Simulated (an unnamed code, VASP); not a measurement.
# Cross-check of SmS between VASP and the unnamed code

One calculation is typed for both programs; each brings its own data sets and cutoff. How far apart do they land? The cell is taken from a series of VASP runs on this material, whose earlier steps may have relaxed, scaled or displaced it; both programs get it as it stands.

Calculated with the unnamed code; plane waves, with VASP 6.6.1 beside it; relaxation of cell and atoms at LDA.

In doubt: warnings of the run leave room for a lower electronic state, so energies may not be the lowest and differences between runs may mislead; a part-filled 4f shell, where there is one, can sit in one of many states, so energies may not be the lowest and differences between runs may mislead; derivatives with an open 4f shell can jump between states, which bears on forces and vibrations.

## Step 1: Set-up

Symmetry: R-3m, No. 166, trigonal system. Conventional cell: a = 3.970 Å, b = 3.970 Å, c = 9.783 Å, α = 90.00°, β = 90.00°, γ = 120.00°. Nearest to Sm lie 6 S at 2.81 Å. Nearest to S lie 6 Sm at 2.81 Å. Farther neighbours and most contacts between anions are not listed.

As a file:

```xyz
4
Lattice="0.0000 2.8075 2.8075 2.8075 0.0000 2.8075 5.6372 5.6372 -0.0223" Properties=species:S:1:pos:R:3 pbc="T T T"
Sm    2.8130    2.8130    2.8019
Sm    5.6316    5.6316    2.7907
S     0.0000    0.0000    0.0000
S     2.8186    2.8186   -0.0111
```

## Step 2: VASP: relaxation of cell and atoms, LDA

The relaxed volume is the usual yardstick between codes: its relative difference is about their pressure difference at one cell divided by the bulk modulus.

Lines of VASP's logs that name or quote its potential files are left out.

Input file INCAR:

```
SYSTEM = SmS
PREC = Accurate
ENCUT = 450
EDIFF = 1E-06
NELM = 150
ISMEAR = 0
SIGMA = 0.03
LREAL = .FALSE.
ALGO = Normal
GGA = CA
NBANDS = 30
ISPIN = 2
MAGMOM = 5 -5 0 0
LMAXMIX = 6
AMIX = 0.2
BMIX = 1E-04
AMIX_MAG = 0.8
BMIX_MAG = 1E-04
LORBIT = 11
LWAVE = .FALSE.
LCHARG = .FALSE.
KPAR = 4
IBRION = 2
NSW = 50
ISIF = 3
EDIFFG = -0.004
```

Input file POSCAR:

```
SmS
1.0
    0.0000000000      2.8074656600      2.8074656600
    2.8074656600      0.0000000000      2.8074656600
    5.6372203502      5.6372203502     -0.0222890303
Sm S
2 2
Direct
    0.5000000000      0.5000000000      0.2500000000
    0.5000000000      0.5000000000      0.7500000000
    0.0000000000      0.0000000000      0.0000000000
    0.0000000000      0.0000000000      0.5000000000
```

Input file KPOINTS:

```
Automatic mesh
0
Gamma
6 6 6
0 0 0
```

Potentials, in the order of the species: Sm and S (PBE family, release 64).

Started as:

```sh
> mpirun -np 4 vasp_std
```

Numbers of over 12 decimals in the logs are rounded to 6 here.

Log:

```text
[banner, memory and clock lines left out]
running    4 mpi-ranks, on    1 nodes
 distrk:  each k-point on    1 cores,    4 groups
 distr:  one band on    1 cores,    1 groups

 POSCAR found type information on POSCAR SmS
 POSCAR found :  2 types and       4 ions
|                                                                             |
|               ----> ADVICE to this user running VASP <----                  |
|                                                                             |
|     You enforced a specific xc type in the INCAR file but a different       |
|     [... a line on the potential file left out ...]
|     I HOPE YOU KNOW WHAT YOU ARE DOING!                                     |
|                                                                             |

 LDA part: xc-table for (Slater(with rela. corr.)+CA(PZ))
 , standard interpolation
 POSCAR, INCAR and KPOINTS ok, starting setup
 FFT: planning ... GRIDC
 FFT: planning ... GRID_SOFT
 FFT: planning ... GRID
 WAVECAR not read
 entering main loop
       N       E                     dE             d eps       ncg     rms          rms(c)
DAV:   1     0.344850871852E+03    0.34485E+03   -0.14122E+04  5084   0.508E+03
DAV:   2     0.597872963483E+02   -0.28506E+03   -0.25773E+03  5394   0.434E+02
DAV:   3    -0.217031856665E+02   -0.81490E+02   -0.78667E+02  6506   0.286E+02
DAV:   4    -0.325371644636E+02   -0.10834E+02   -0.10731E+02  7172   0.889E+01
DAV:   5    -0.342101651281E+02   -0.16730E+01   -0.16608E+01  7554   0.301E+01    0.488E+01
DAV:   6    -0.378940258253E+02   -0.36839E+01   -0.25429E+01  6920   0.709E+01    0.536E+01
DAV:   7    -0.377632381520E+02    0.13079E+00   -0.29502E+00  6802   0.258E+01    0.354E+01
DAV:   8    -0.376642768437E+02    0.98961E-01   -0.83138E+00  6158   0.441E+01    0.266E+01
DAV:   9    -0.374446520078E+02    0.21962E+00   -0.28342E+00  6662   0.254E+01    0.160E+01
DAV:  10    -0.374666856769E+02   -0.22034E-01   -0.50614E-01  7560   0.626E+00    0.103E+01
DAV:  11    -0.374632047270E+02    0.34809E-02   -0.10135E-01  7460   0.391E+00    0.768E+00
DAV:  12    -0.374660989758E+02   -0.28942E-02   -0.46361E-02  7424   0.185E+00    0.711E+00
DAV:  13    -0.374624706557E+02    0.36283E-02   -0.94324E-02  6860   0.425E+00    0.656E+00
DAV:  14    -0.374648740502E+02   -0.24034E-02   -0.81449E-03  7544   0.972E-01    0.559E+00
[...]
DAV:  21    -0.374625458609E+02    0.47999E-05   -0.53067E-04  7638   0.270E-01    0.213E-01
DAV:  22    -0.374625512051E+02   -0.53442E-05   -0.31050E-04  7420   0.230E-01    0.149E-01
DAV:  23    -0.374625715986E+02   -0.20393E-04   -0.14567E-04  6472   0.147E-01    0.508E-02
DAV:  24    -0.374625762711E+02   -0.46725E-05   -0.38166E-05  6214   0.744E-02    0.319E-02
DAV:  25    -0.374625733158E+02    0.29553E-05   -0.87640E-06  4974   0.349E-02    0.232E-02
DAV:  26    -0.374625731310E+02    0.18480E-06   -0.12185E-05  3232   0.473E-02    0.141E-02
DAV:  27    -0.374625741999E+02   -0.10690E-05   -0.48225E-06  3268   0.334E-02    0.990E-03
DAV:  28    -0.374625742377E+02   -0.37728E-07   -0.14674E-06  3296   0.239E-02
   1 F= -.37462574E+02 E0= -.37456167E+02  d E =-.374626E+02  mag=    -0.0000
[...]
2 F= -.37462703E+02 E0= -.37456326E+02  d E =-.128781E-03  mag=    -0.0000
[...]
3 F= -.37462760E+02 E0= -.37456369E+02  d E =-.185911E-03  mag=    -0.0000
 curvature:  -0.32 expect dE=-0.216E-04 dE for cont linesearch -0.209E-04
 ZBRENT: interpolating
 opt :   0.7682  next Energy=   -37.462773 (dE=-0.199E-03)
 bond charge predicted
       N       E                     dE             d eps       ncg     rms          rms(c)
DAV:   1    -0.374634494818E+02   -0.69012E-03   -0.59604E-03  7064   0.101E+00    0.391E-01
DAV:   2    -0.374629616458E+02    0.48784E-03   -0.11975E-02  5896   0.163E+00    0.328E-01
DAV:   3    -0.374627703159E+02    0.19133E-03   -0.14325E-03  6216   0.631E-01    0.823E-02
DAV:   4    -0.374627618013E+02    0.85146E-05   -0.13153E-04  7608   0.131E-01    0.492E-02
DAV:   5    -0.374627561622E+02    0.56391E-05   -0.24285E-05  6458   0.365E-02    0.275E-02
DAV:   6    -0.374627532883E+02    0.28739E-05   -0.49033E-06  4400   0.333E-02    0.172E-02
DAV:   7    -0.374627519413E+02    0.13470E-05   -0.57718E-06  4990   0.264E-02    0.136E-02
DAV:   8    -0.374627515576E+02    0.38364E-06   -0.38760E-06  4004   0.304E-02
   4 F= -.37462752E+02 E0= -.37456367E+02  d E =-.177320E-03  mag=    -0.0000
 curvature:  -0.20 expect dE=-0.183E-05 dE for cont linesearch -0.210E-06
 trial: gam= 0.05739 g(F)=  0.963E-58 g(S)=  0.925E-05 ort =-0.252E-04 (trialstep = 0.954E+00)
 search vector abs. value=  0.833E-05
 reached required accuracy - stopping structural energy minimisation
```

Hardware: 4 MPI ranks of Intel Xeon Platinum 8488C (Sapphire Rapids), shared host.

Parts of OUTCAR (step 2):

```text
ion  position               nearest neighbor table
   1  0.500  0.500  0.250-   3 2.81   4 2.81   3 2.81   4 2.81   3 2.81   4 2.81
   2  0.500  0.500  0.750-   3 2.81   4 2.81   3 2.81   4 2.81   4 2.81   3 2.81
   3  0.000  0.000  0.000-   1 2.81   2 2.81   1 2.81   2 2.81   2 2.81   1 2.81
   4  0.000  0.000  0.500-   1 2.81   2 2.81   1 2.81   2 2.81   1 2.81   2 2.81

  LATTYP: Found a trigonal (rhomboedric) cell.
 ALAT       =     6.9132681483
 COS(alpha) =     0.8350842627

 Subroutine GETGRP returns: Found 12 space group operations
 (whereof 12 operations were pure point group operations)

The static configuration has the point symmetry D_3d.

 Found     32 irreducible k-points:

   k-points           NKPTS =     32   k-points in BZ     NKDIM =     32   number of bands    NBANDS=     30

   dimension x,y,z NGX =    28 NGY =   28 NGZ =   56
   dimension x,y,z NGXF=    56 NGYF=   56 NGZF=  112

   ENCUT  =  450.0 eV  33.07 Ry    5.75 a.u.   6.87  6.87 13.79*2*pi/ulx,y,z

   NELECT =      44.0000    total number of electrons

 k-points in reciprocal lattice and weights: Automatic mesh
   0.00000000  0.00000000  0.00000000       0.005
   0.16666667  0.00000000  0.00000000       0.028
   0.33333333  0.00000000 -0.00000000       0.028
   0.50000000  0.00000000 -0.00000000       0.014
   0.16666667  0.16666667 -0.00000000       0.028
   0.33333333  0.16666667  0.00000000       0.056
   0.50000000  0.16666667 -0.00000000       0.056
  -0.33333333  0.16666667 -0.00000000       0.056
  -0.16666667  0.16666667  0.00000000       0.028
[...]
0.00000000  0.00000000  0.50000000       0.005
   0.50000000  0.00000000  0.50000000       0.014

 average (electrostatic) potential at core
       1 -38.7214       2 -38.7214       3 -86.6359       4 -86.6359

 E-fermi :   5.0908

 spin component 1
 k-point     1 :       0.0000    0.0000    0.0000
  band No.  band energies     occupation
    ...
     16       2.4914      1.00000
     17       4.9139      1.00000
     18       4.9139      1.00000
     19       4.9139      1.00000
     20       5.0223      0.99938
     21       5.2018      0.00000
     22       5.3189      0.00000
     23       5.3189      0.00000
     24       6.2213      0.00000
     25       6.2841      0.00000
    ...

 k-point     2 :       0.1667    0.0000    0.0000
  band No.  band energies     occupation
    ...
     17       4.8658      1.00000
     18       4.9024      1.00000
     19       4.9114      1.00000
     20       4.9797      1.00000
     21       5.0288      0.99825
     22       5.1198      0.08553
     23       5.1676      0.00015
     24       6.4684      0.00000
     25       6.6307      0.00000
     26       6.8465      0.00000
    ...

 k-point     3 :       0.3333    0.0000   -0.0000
  band No.  band energies     occupation
    ...
     18       4.8829      1.00000
     19       4.9118      1.00000
     20       4.9415      1.00000
     21       4.9445      1.00000
     22       5.0403      0.99138
     23       5.1574      0.00085
     24       5.3587      0.00000
     25       7.1564      0.00000
     26       7.9979      0.00000
     27       8.0605      0.00000
    ...

 k-point     4 :       0.5000    0.0000   -0.0000
  band No.  band energies     occupation
    ...
     18       4.8612      1.00000
     19       4.9257      1.00000
     20       4.9348      1.00000
     21       4.9444      1.00000
     22       5.0146      0.99984
     23       5.1165      0.11275
     24       5.2166      0.00000
     25       7.8552      0.00000
     26       8.3078      0.00000
     27       8.4425      0.00000
    ...

 k-point     5 :       0.1667    0.1667   -0.0000
  band No.  band energies     occupation
    ...
     17       4.8452      1.00000
     18       4.8956      1.00000
     19       4.9017      1.00000
     20       4.9797      1.00000
     21       5.0386      0.99302
     22       5.1402      0.00995
     23       5.2265      0.00000
     24       5.5759      0.00000
     25       7.2144      0.00000
     26       7.4402      0.00000
    ...

 k-point     6 :       0.3333    0.1667    0.0000
  band No.  band energies     occupation
    ...
     18       4.8348      1.00000
     19       4.9162      1.00000
     20       4.9487      1.00000
     21       4.9613      1.00000
     22       5.0414      0.99011
     23       5.1056      0.24236
     24       5.8527      0.00000
     25       6.1528      0.00000
     26       8.1058      0.00000
     27       8.2128      0.00000
    ...

  Total        0.0077805      0.0077805      0.0077805      0.0098766     -0.0098766     -0.0098766
  in kB        0.1404992      0.1404992      0.1404992      0.1783496     -0.1783496     -0.1783496
  external PRESSURE =       0.1404992 kB  Pullay stress =       0.0000000 kB

  energy-cutoff  :      450.00
  volume of cell :       88.72
      direct lattice vectors                 reciprocal lattice vectors
     0.000000000  2.803773359  2.803773359    -0.177954944  0.178707266  0.177954944
     2.803773359  0.000000000  2.803773359     0.178707266 -0.177954944  0.177954944
     5.631353814  5.631353814 -0.023807097     0.088601311  0.088601311 -0.088601311

 POSITION                                       TOTAL-FORCE (eV/Angst)
 -----------------------------------------------------------------------------------
      2.80973      2.80973      2.79782        -0.000000      0.000000     -0.000000
      5.62540      5.62540      2.78592         0.000000      0.000000      0.000000
      8.43513      5.63135      2.77997         0.000000     -0.000000      0.000000
      5.61945      2.81568      2.79187         0.000000     -0.000000      0.000000
 -----------------------------------------------------------------------------------
    total drift:                                0.000000      0.000000      0.000000

  FREE ENERGIE OF THE ION-ELECTRON SYSTEM (eV)
  ---------------------------------------------------
  free  energy   TOTEN  =       -37.4627515576 eV

  energy  without entropy=      -37.4499818293  energy(sigma->0) =      -37.45636669

 reached required accuracy - stopping structural energy minimisation

 total charge
# of ion       s       p       d       f       tot
--------------------------------------------------
    1        2.017   5.632   0.478   5.491  13.618
    2        2.017   5.632   0.478   5.491  13.618
    3        1.313   2.435   0.000   0.000   3.748
    4        1.313   2.435   0.000   0.000   3.748
--------------------------------------------------
tot          6.661  16.134   0.956  10.982  34.733

 magnetization (x)
# of ion       s       p       d       f       tot
--------------------------------------------------
    1       -0.009  -0.064   0.059   5.419   5.405
    2        0.009   0.064  -0.059  -5.419  -5.405
    3        0.000   0.000   0.000   0.000   0.000
    4        0.000   0.000   0.000   0.000   0.000
--------------------------------------------------
tot          0.000   0.000  -0.000  -0.000  -0.000

[... 1 further part left out ...]
```

CONTCAR:

```
SmS
   1.00000000000000
     0.0000000000000225    2.8037733585584372    2.8037733585583924
     2.8037733585584372    0.0000000000000225    2.8037733585583924
     5.6313538142330346    5.6313538142330346   -0.0238070972159830
  Sm              S
     2     2
Direct
     0.5000000000000000    0.5000000000000000    0.2500000000000000
     0.5000000000000000    0.5000000000000000    0.7500000000000000
     0.0000000000000000    1.0000000000000000    1.0000000000000000
     0.0000000000000000    1.0000000000000000    0.5000000000000000
```

Without U or exact exchange, f electrons of an open shell come out too delocalised. The PAW data sets were made with PBE, a small mismatch for LDA. The run keeps the 12 symmetry operations of its start, so it cannot find a distortion of lower symmetry.

[end of part 1 of 2]

[Lines on the potential files, build, host, timing and source positions are cut from VASP's logs without a mark.]

[Logs are printed without paths, hosts, clocks, repeated set-up lines and the standing remarks that a program may print on its own settings, such as how far it seeks lower states.]

[Hosts, paths, dates, database ids (printed as entryN), source tags and the programs' standing remarks are cut or masked in the printed files.]
